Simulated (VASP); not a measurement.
# TePb2O: pressure against volume, fitted and tested on a withheld row

System: TePb2O, 2 Pb, 1 Te and 1 O in the cell, space group P4/mmm. It takes the structure of COD entry 1538618, TePb (space group 225 there), with some of its atoms replaced by other elements, volume scaled by an estimate. From the study “TePb2O with PBE: from relaxation to properties”.

Method: PBE; plane waves and PAW (Pb_d, Te, O); invented cell (VASP 6.6.1). Settings shared by all rows: PAW datasets (Pb_d, Te, O), PAW release PBE 64, 5×5×4 k-mesh, ENCUT 520 eV, ISMEAR -1, SIGMA 0.05 eV. Spin-orbit coupling is left out, and with elements this heavy it would split and shift bands near the edges, and it can change the kind of a small gap. All values are for a static lattice at zero temperature.

Each row is one run; the cell is scaled evenly and the fractional positions agree within 0.0002.

Results; the value marked ? is withheld:

```csv
volume (Å³/atom),pressure (GPa)
26.905,3.140
27.477,1.949
28.05,0.902
28.622,0.001
29.195,-0.802
29.767,-1.539
30.339,?
```

Fit the rows given and predict the pressure at volume = 30.339 Å³/atom.

**Law.** The bulk modulus is B = −dP/d ln V, and it changes with volume, so the pressure is fitted as a parabola in u = ln(V/28.622). In symbols, P = c0 + c1 u + c2 u², with pressure in GPa.

**Fit.** Least squares on 6 rows gives c0 = -0.0083744, c1 = -43.3613 and c2 = 119.175.

```csv
volume (Å³/atom),u,computed,fit,computed − fit
26.905,-0.061864,3.140,3.1302,0.0098
27.477,-0.040826,1.949,1.9605,-0.0115
28.05,-0.020187,0.902,0.9155,-0.0135
28.622,0,0.001,-0.0084,0.0094
29.195,0.019822,-0.802,-0.8210,0.0190
29.767,0.039225,-1.539,-1.5258,-0.0132
```

At V = 28.622, where u = 0, the slope gives B = −dP/d ln V = 43.4 GPa. The fit crosses zero pressure at u = -1.9e-4, V = 28.62 Å³/atom.

Shape and fractional positions are held, so this modulus can lie above that of a cell free to relax.

**Prediction.** At volume = 30.339 Å³/atom, u = 0.058258, so the law predicts -2.1300 GPa. The computed value is -2.213 GPa, 0.0830 below the prediction (3.9 % of it). The row lies beyond the fitted rows, so this is an extrapolation. The miss is 6.3 times the rms residual of the fit, 0.0131.

So the prediction fails: the law follows the fitted rows but not this one.

Measured cost of this study's runs, whether or not they are used above (VASP, SCF, PBE, TePb2O, 4 atoms, k-mesh 5×5×4, cutoff 520 eV): 7 runs, 9.8 to 12 s each, on 2 MPI ranks of Intel Xeon 6975P-C (Granite Rapids), shared host.

[Lines on the potential files, build, host, timing and source positions are cut from VASP's logs without a mark.]

[Logs are printed without paths, hosts, clocks, repeated set-up lines and the standing remarks that a program may print on its own settings, such as how far it seeks lower states.]

[Hosts, paths, dates, database ids (printed as entryN), source tags and the programs' standing remarks are cut or masked in the printed files.]

[A measured line is paired with the nearest computed mode of its activity, which favours agreement.]

[In band tables of VASP the shares of atoms and orbitals are scaled to a sum of 1 inside the atoms' spheres.]
